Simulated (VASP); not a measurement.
# Sc (a cell with a defect) in VASP: notebook

Sc (a cell with a defect) is run at these levels: PBE+D3(BJ); tasks: single point.

All numbers are computed with VASP 6.6.1; they aren't measurements. Logs are shortened: lines on timing, memory, paths and dates and some standing lists are left out, and cuts for length are marked.

## 1. The cell of the first run

The cell holds a defect, 13 atoms: a = 6.618 Å, b = 9.926 Å, c = 5.268 Å, α = 90.00°, β = 90.00°, γ = 120.00°.

## 2. Single point, PBE+D3(BJ)

The input, INCAR:

```
SYSTEM = Sc
PREC = Accurate
ENCUT = 520
EDIFF = 1E-7
ISMEAR = -1
SIGMA = 0.15
LREAL = .FALSE.
LASPH = .TRUE.
NELM = 100
ALGO = Normal
ISIF = 2
LWAVE = .FALSE.
LCHARG = .FALSE.
GGA = PE
IVDW = 12
NBANDS = 84
```

The input, KPOINTS:

```
regular mesh
0
G
  2 1 2
  0 0 0
```

The input, POSCAR:

```
Sc
1.0
    6.6176000000      0.0000000000      0.0000000000
   -4.9632000000      8.5965150000      0.0000000000
    0.0000000000      0.0000000000      5.2680000000
Sc
13
Direct
    0.1549912778      0.2483272662      0.2610199647
    0.4455860972      0.1991356098      0.6202589268
    0.1914834884      0.5668480853      0.2779216854
    0.3310143779      0.4443840177      0.7877838724
    0.1653092934      0.8641191319      0.3892940583
    0.3584945763      0.7923473558      0.8240780366
    0.6773724887      0.2217986688      0.1719639412
    0.8391588090      0.1206120451      0.7244636157
    0.6632150864      0.5417360227      0.2830916261
    0.8888328934      0.4690677097      0.7551805444
    0.6814406732      0.8921746300      0.2845025023
    0.7885896094      0.7370439791      0.7891577978
    0.1540630290      0.0122647780     -0.0369869718
```

Potentials or basis: VASP PAW PBE potentials, release 64 (Sc_sv).

On the command line:

```bash
> cat potpaw_PBE.64/Sc_sv/POTCAR > POTCAR
> mpirun -np 1 vasp_std > vasp.out
```

OUTCAR:

```text
SYSTEM = Sc
   PREC = Accurate
   ENCUT = 520
   EDIFF = 1E-7
   ISMEAR = -1
   LREAL = .FALSE.
   LASPH = .TRUE.
   NELM = 100
   ISIF = 2
   GGA = PE
   IVDW = 12
 IVDW          = 12

 ion  position               nearest neighbor table
   1  0.155  0.248  0.261-  13 2.82   2 2.91   4 3.02   8 3.05   3 3.05   7 3.07   9 3.16   4 3.25
                            11 3.35   8 3.36
   2  0.446  0.199  0.620-  13 2.62   7 2.76  10 2.90   1 2.91   4 3.02   8 3.12   5 3.13   7 3.24

   3  0.191  0.567  0.278-   1 3.05  10 3.05   6 3.08   5 3.10   4 3.18  11 3.24   9 3.25  10 3.25
                             4 3.27   9 3.38
   4  0.331  0.444  0.788-  12 2.97   1 3.02   2 3.02  10 3.06   3 3.18   9 3.23   8 3.25   1 3.25
                             3 3.27   9 3.27   6 3.37
   5  0.165  0.864  0.389-  13 2.71   6 2.88  12 3.02   3 3.10   2 3.13   9 3.31  11 3.33  13 3.38
                            11 3.40
   6  0.358  0.792  0.824-   5 2.88  11 3.05   3 3.08  12 3.16  13 3.18  10 3.18   8 3.26   4 3.37
                            11 3.39
   7  0.677  0.222  0.172-   2 2.76   8 2.96  10 3.06   1 3.07  13 3.21   2 3.24   9 3.28  11 3.34
                             8 3.42
   8  0.839  0.121  0.724-   7 2.96  11 3.04   1 3.05  13 3.05   2 3.12   4 3.25   6 3.26  10 3.31
                             1 3.36   7 3.42
   9  0.663  0.542  0.283-  12 3.10  12 3.15  10 3.16   1 3.16   4 3.23   3 3.25   4 3.27   7 3.28
                             5 3.31   3 3.38  10 3.40  11 3.42
  10  0.889  0.469  0.755-   2 2.90  12 3.05   3 3.05   7 3.06   4 3.06   9 3.16   6 3.18   3 3.25
                             8 3.31   9 3.40
  11  0.681  0.892  0.285-   8 3.04   6 3.05  13 3.22   3 3.24  12 3.28  12 3.32   5 3.33   7 3.34
                             1 3.35   6 3.39   5 3.40   9 3.42
  12  0.789  0.737  0.789-  13 2.75   4 2.97   5 3.02  10 3.05   9 3.10   9 3.15   6 3.16  11 3.28
                            11 3.32
  13  0.154  0.012  0.963-   2 2.62   5 2.71  12 2.75   1 2.82   8 3.05   6 3.18   7 3.21  11 3.22
                             5 3.38

  LATTYP: Found a simple monoclinic cell.
 ALAT       =     6.6176000000
 B/A-ratio  =     0.7960589942
 C/A-ratio  =     1.3228757196
 COS(beta)  =    -0.1889822273

  Lattice vectors:

 A1 = (   6.6176000000,   0.0000000000,   0.0000000000)
 A2 = (   0.0000000000,   0.0000000000,   5.2680000000)
 A3 = (  -1.6544000000,  -8.5965150000,   0.0000000000)

Analysis of symmetry for initial positions (statically):
=====================================================================
 Subroutine PRICEL returns:
 Original cell was already a primitive cell.

 Routine SETGRP: Setting up the symmetry group for a
 simple monoclinic supercell.

 Subroutine GETGRP returns: Found  1 space group operations
 (whereof  1 operations were pure point group operations)
 out of a pool of  4 trial point group operations.

The static configuration has the point symmetry C_1 .

Analysis of symmetry for dynamics (positions and initial velocities):
=====================================================================
 Subroutine PRICEL returns:
 Original cell was already a primitive cell.

 Routine SETGRP: Setting up the symmetry group for a
 simple monoclinic supercell.

 Subroutine GETGRP returns: Found  1 space group operations
 (whereof  1 operations were pure point group operations)
 out of a pool of  4 trial point group operations.

The dynamic configuration has the point symmetry C_1 .

 Subroutine INISYM returns: Found  1 space group operations
 (whereof  1 operations are pure point group operations),
 and found     1 'primitive' translations

----------------------------------------------------------------------------------------

                                     Primitive cell

  volume of cell :     299.6876

  direct lattice vectors                    reciprocal lattice vectors
     6.617600000  0.000000000  0.000000000     0.151112186  0.087244657  0.000000000
    -4.963200000  8.596515000  0.000000000     0.000000000  0.116326209  0.000000000
     0.000000000  0.000000000  5.268000000     0.000000000  0.000000000  0.189825361

  length of vectors
     6.617600000  9.926400374  5.268000000     0.174489320  0.116326209  0.189825361

  position of ions in fractional coordinates (direct lattice)
     0.154991278  0.248327266  0.261019965
     0.445586097  0.199135610  0.620258927
[... 34 lines left out ...]
 generate k-points for:    2    1    2

 Generating k-lattice:

  Cartesian coordinates                     Fractional coordinates (reciprocal lattice)
     0.075556093  0.043622328  0.000000000     0.500000000  0.000000000  0.000000000
     0.000000000  0.116326209  0.000000000     0.000000000  1.000000000  0.000000000
     0.000000000  0.000000000  0.094912680     0.000000000  0.000000000  0.500000000

  Length of vectors
     0.087244660  0.116326209  0.094912680

  Shift w.r.t. Gamma in fractional coordinates (k-lattice)
     0.000000000  0.000000000  0.000000000

 Subroutine IBZKPT returns following result:
 ===========================================

 Found      4 irreducible k-points:

 Following reciprocal coordinates:
            Coordinates               Weight
  0.000000  0.000000  0.000000      1.000000
  0.500000  0.000000  0.000000      1.000000
  0.000000  0.000000  0.500000      1.000000
  0.500000  0.000000  0.500000      1.000000
   k-points           NKPTS =      4   k-points in BZ     NKDIM =      4   number of bands    NBANDS=     84
   number of dos      NEDOS =    301   number of ions     NIONS =     13
   total plane-waves  NPLWV = 160000
   dimension x,y,z NGX =    50 NGY =   80 NGZ =   40
   dimension x,y,z NGXF=   100 NGYF=  160 NGZF=   80
   ions per type =              13
   NGX,Y,Z   is equivalent  to a cutoff of  12.56, 13.40, 12.62 a.u.
   NGXF,Y,Z  is equivalent  to a cutoff of  25.12, 26.80, 25.25 a.u.
 SYSTEM =  Sc
   PREC   = accura    normal or accurate (medium, high low for compatibility)
   ISTART =      0    job   : 0-new  1-cont  2-samecut
   ICHARG =      2    charge: 1-file 2-atom 10-const
   ISPIN  =      1    spin polarized calculation?
   LNONCOLLINEAR =      F non collinear calculations
   LSORBIT =      F    spin-orbit coupling
   LASPH  =      T    aspherical Exc in radial PAW
   ENCUT  =  520.0 eV  38.22 Ry    6.18 a.u.  12.30 18.46  9.79*2*pi/ulx,y,z
   NELM   =    100;   NELMIN=  2; NELMDL= -5     # of ELM steps
   EDIFF  = 0.1E-06   stopping-criterion for ELM
   LREAL  =      F    real-space projection
   EDIFFG = 0.1E-05   stopping-criterion for IOM
   NSW    =      0    number of steps for IOM
   IBRION =     -1    ionic relax: 0-MD 1-quasi-New 2-CG
   NFREE  =      0    steps in history (QN), initial steepest desc. (CG)
   ISIF   =      2    stress and relaxation
   ISYM   =      2    0-nonsym 1-usesym 2-fastsym
   POTIM  = 0.5000    time-step for ionic-motion
   TEBEG  =    0.0;   TEEND  =   0.0 temperature during run
   PSTRESS=    0.0 pullay stress
   NELECT =     143.0000    total number of electrons
   NUPDOWN=      -1.0000    fix difference up-down
   EMIN   =  10.00;   EMAX   =-10.00  energy-range for DOS
   EFERMI =   0.00;   METHOD = LEGACY
   ISMEAR =    -1;   SIGMA  =   0.15  broadening in eV -4-tet -1-fermi 0-gaus
   EFERMI_NEDOS =   21; number of points for ismear=-14 and -15
   IALGO  =     38    algorithm
   IMIX   =      4    mixing-type and parameters
     AMIX     =   0.40;   BMIX     =  1.00
     AMIX_MAG =   1.60;   BMIX_MAG =  1.00
  volume/ion in A,a.u.               =      23.05       155.57
  Fermi-wavevector in a.u.,A,eV,Ry     =   1.279275  2.417479 22.266543  1.636545
  Thomas-Fermi vector in A             =   2.411770
   LORBIT       =      0    0 simple, 1 ext, 2 COOP (PROOUT), +10 PAW based schemes
   GGA     = PE    functional components
   LHFCALC =     F    Hartree Fock is set to
   AEXX    =    0.0000 exact exchange contribution
   IVDW    =    12    specifies the selected vdW correction
   LEPSILON=     F    determine dielectric tensor
   LRPA    =     F    only Hartree local field effects (RPA)
 non-spin polarized calculation
  energy-cutoff  :      520.00
  volume of cell :      299.69
 maximum number of plane-waves:      8076
 NGX is ok and might be reduce to    50
   NGX = 25   NGY = 37   NGZ = 19

 number of electron     143.0000005 magnetization

 Free energy of the ion-electron system (eV)
  ---------------------------------------------------
  ext. energy  EPLUGINS =         0.00000000
  ---------------------------------------------------
  free energy    TOTEN  =       -79.47901642 eV

  energy without entropy =      -77.99688964  energy(sigma->0) =      -78.73795303

 E-fermi :   4.0750     XC(G=0): -10.1255

 val. band max:        4.0743287591   @ k =   0.5000   0.0000   0.0000
 cond. band min:       4.1267784141   @ k =   0.0000   0.0000   0.5000
 fundamental gap:      0.0524496550
 Fermi energy:         4.0749780523

 k-point     1 :       0.0000    0.0000    0.0000
  band No.  band energies     occupation
      1     -45.2993      2.00000
      2     -45.2821      2.00000
      3     -45.2364      2.00000
      4     -45.2127      2.00000
      5     -45.1841      2.00000
      6     -45.1510      2.00000
[... 333 lines left out ...]
     82       4.9339      0.00650
     83       5.0495      0.00301
 [bands above 83 left out]

------------------------ aborting loop because EDIFF is reached ----------------------------------------

 Edisp (eV)   -5.41516

 E8    (eV) :    -2.6300

  FORCE on cell =-STRESS in cart. coord.  units (eV):
  Direction    XX          YY          ZZ          XY          YZ          ZX
  --------------------------------------------------------------------------------------
  -------------------------------------------------------------------------------------
  Total      -0.08575     2.61023     5.30649     0.88733    -1.78184    -0.78851
  in kB      -0.45845    13.95472    28.36936     4.74382    -9.52599    -4.21548
  external pressure =       13.96 kB  Pullay stress =        0.00 kB

 VOLUME and BASIS-vectors are now :
 -----------------------------------------------------------------------------
  energy-cutoff  :      520.00
  volume of cell :      299.69
      direct lattice vectors                 reciprocal lattice vectors
     6.617600000  0.000000000  0.000000000     0.151112186  0.087244657  0.000000000
    -4.963200000  8.596515000  0.000000000     0.000000000  0.116326209  0.000000000
     0.000000000  0.000000000  5.268000000     0.000000000  0.000000000  0.189825361

 POSITION                                       TOTAL-FORCE (eV/Angst)
 -----------------------------------------------------------------------------------
     -0.20683      2.13475      1.37505        -0.012024     -0.008743     -0.002146
      1.96036      1.71187      3.26752         0.047755      0.033286     -0.036970
     -1.54622      4.87292      1.46409        -0.001103      0.016562      0.071642
     -0.01505      3.82015      4.15005        -0.033421     -0.007178     -0.035206
     -3.19485      7.42841      2.05080        -0.040484     -0.077479      0.081394
     -1.56020      6.81143      4.34124        -0.010702      0.008832     -0.054329
      3.38175      1.90670      0.90591         0.010453      0.022657     -0.074436
      4.95460      1.03684      3.81647        -0.019068     -0.000629     -0.003137
      1.70015      4.65704      1.49133         0.010036      0.053473      0.037872
      3.55386      4.03235      3.97829         0.035473     -0.036947     -0.028084
      0.08146      7.66959      1.49876         0.024165     -0.040902      0.042958
      1.56047      6.33601      4.15728         0.037655      0.005643      0.027097
      0.95865      0.10543      5.07315        -0.048732      0.031424     -0.026654
 -----------------------------------------------------------------------------------
    total drift:                               -0.000070      0.000278      0.000075

  FREE ENERGIE OF THE ION-ELECTRON SYSTEM (eV)
  ---------------------------------------------------
  free  energy   TOTEN  =       -84.8941810663 eV

  energy  without entropy=      -83.4120542833  energy(sigma->0) =      -84.15311767
```

It took 6 min on 1 thread of Intel Xeon Platinum 8488C (Sapphire Rapids), shared host; peak memory 0.39 GiB.

Results:

* Free energy: -84.8942 eV
* Pressure: 1.4 GPa
* Largest force: 0.119 eV/Å
* Band gap on the k mesh: zero (an odd number of electrons rules out a gap without spin polarisation)
* Dispersion energy per atom: -0.417 eV

Forces on the atoms (eV/Å):
```
Sc  -0.012 -0.009 -0.002
Sc   0.048  0.033 -0.037
Sc  -0.001  0.017  0.072
Sc  -0.033 -0.007 -0.035
Sc  -0.040 -0.077  0.081
Sc  -0.011  0.009 -0.054
Sc   0.010  0.023 -0.074
Sc  -0.019 -0.001 -0.003
Sc   0.010  0.053  0.038
Sc   0.035 -0.037 -0.028
Sc   0.024 -0.041  0.043
Sc   0.038  0.006  0.027
Sc  -0.049  0.031 -0.027
```

Levels at points of the mesh, in eV from the Fermi level:
```
           k point  band 70  band 71  band 72  band 73  band 74  band 75
(0.00, 0.00, 0.00)    -0.34    -0.21    -0.18    -0.12     0.06     0.29
(0.50, 0.00, 0.00)    -0.30    -0.22    -0.04     0.00     0.16     0.26
(0.00, 0.00, 0.50)    -0.07     0.05     0.10     0.14     0.20     0.33
(0.50, 0.00, 0.50)    -0.02     0.00     0.07     0.16     0.28     0.31
```

Caveat: the k points lie up to 0.66 Å⁻¹ apart, too coarse for converged energies and pressures of a metal.

(Continued in part 2 of 2.)
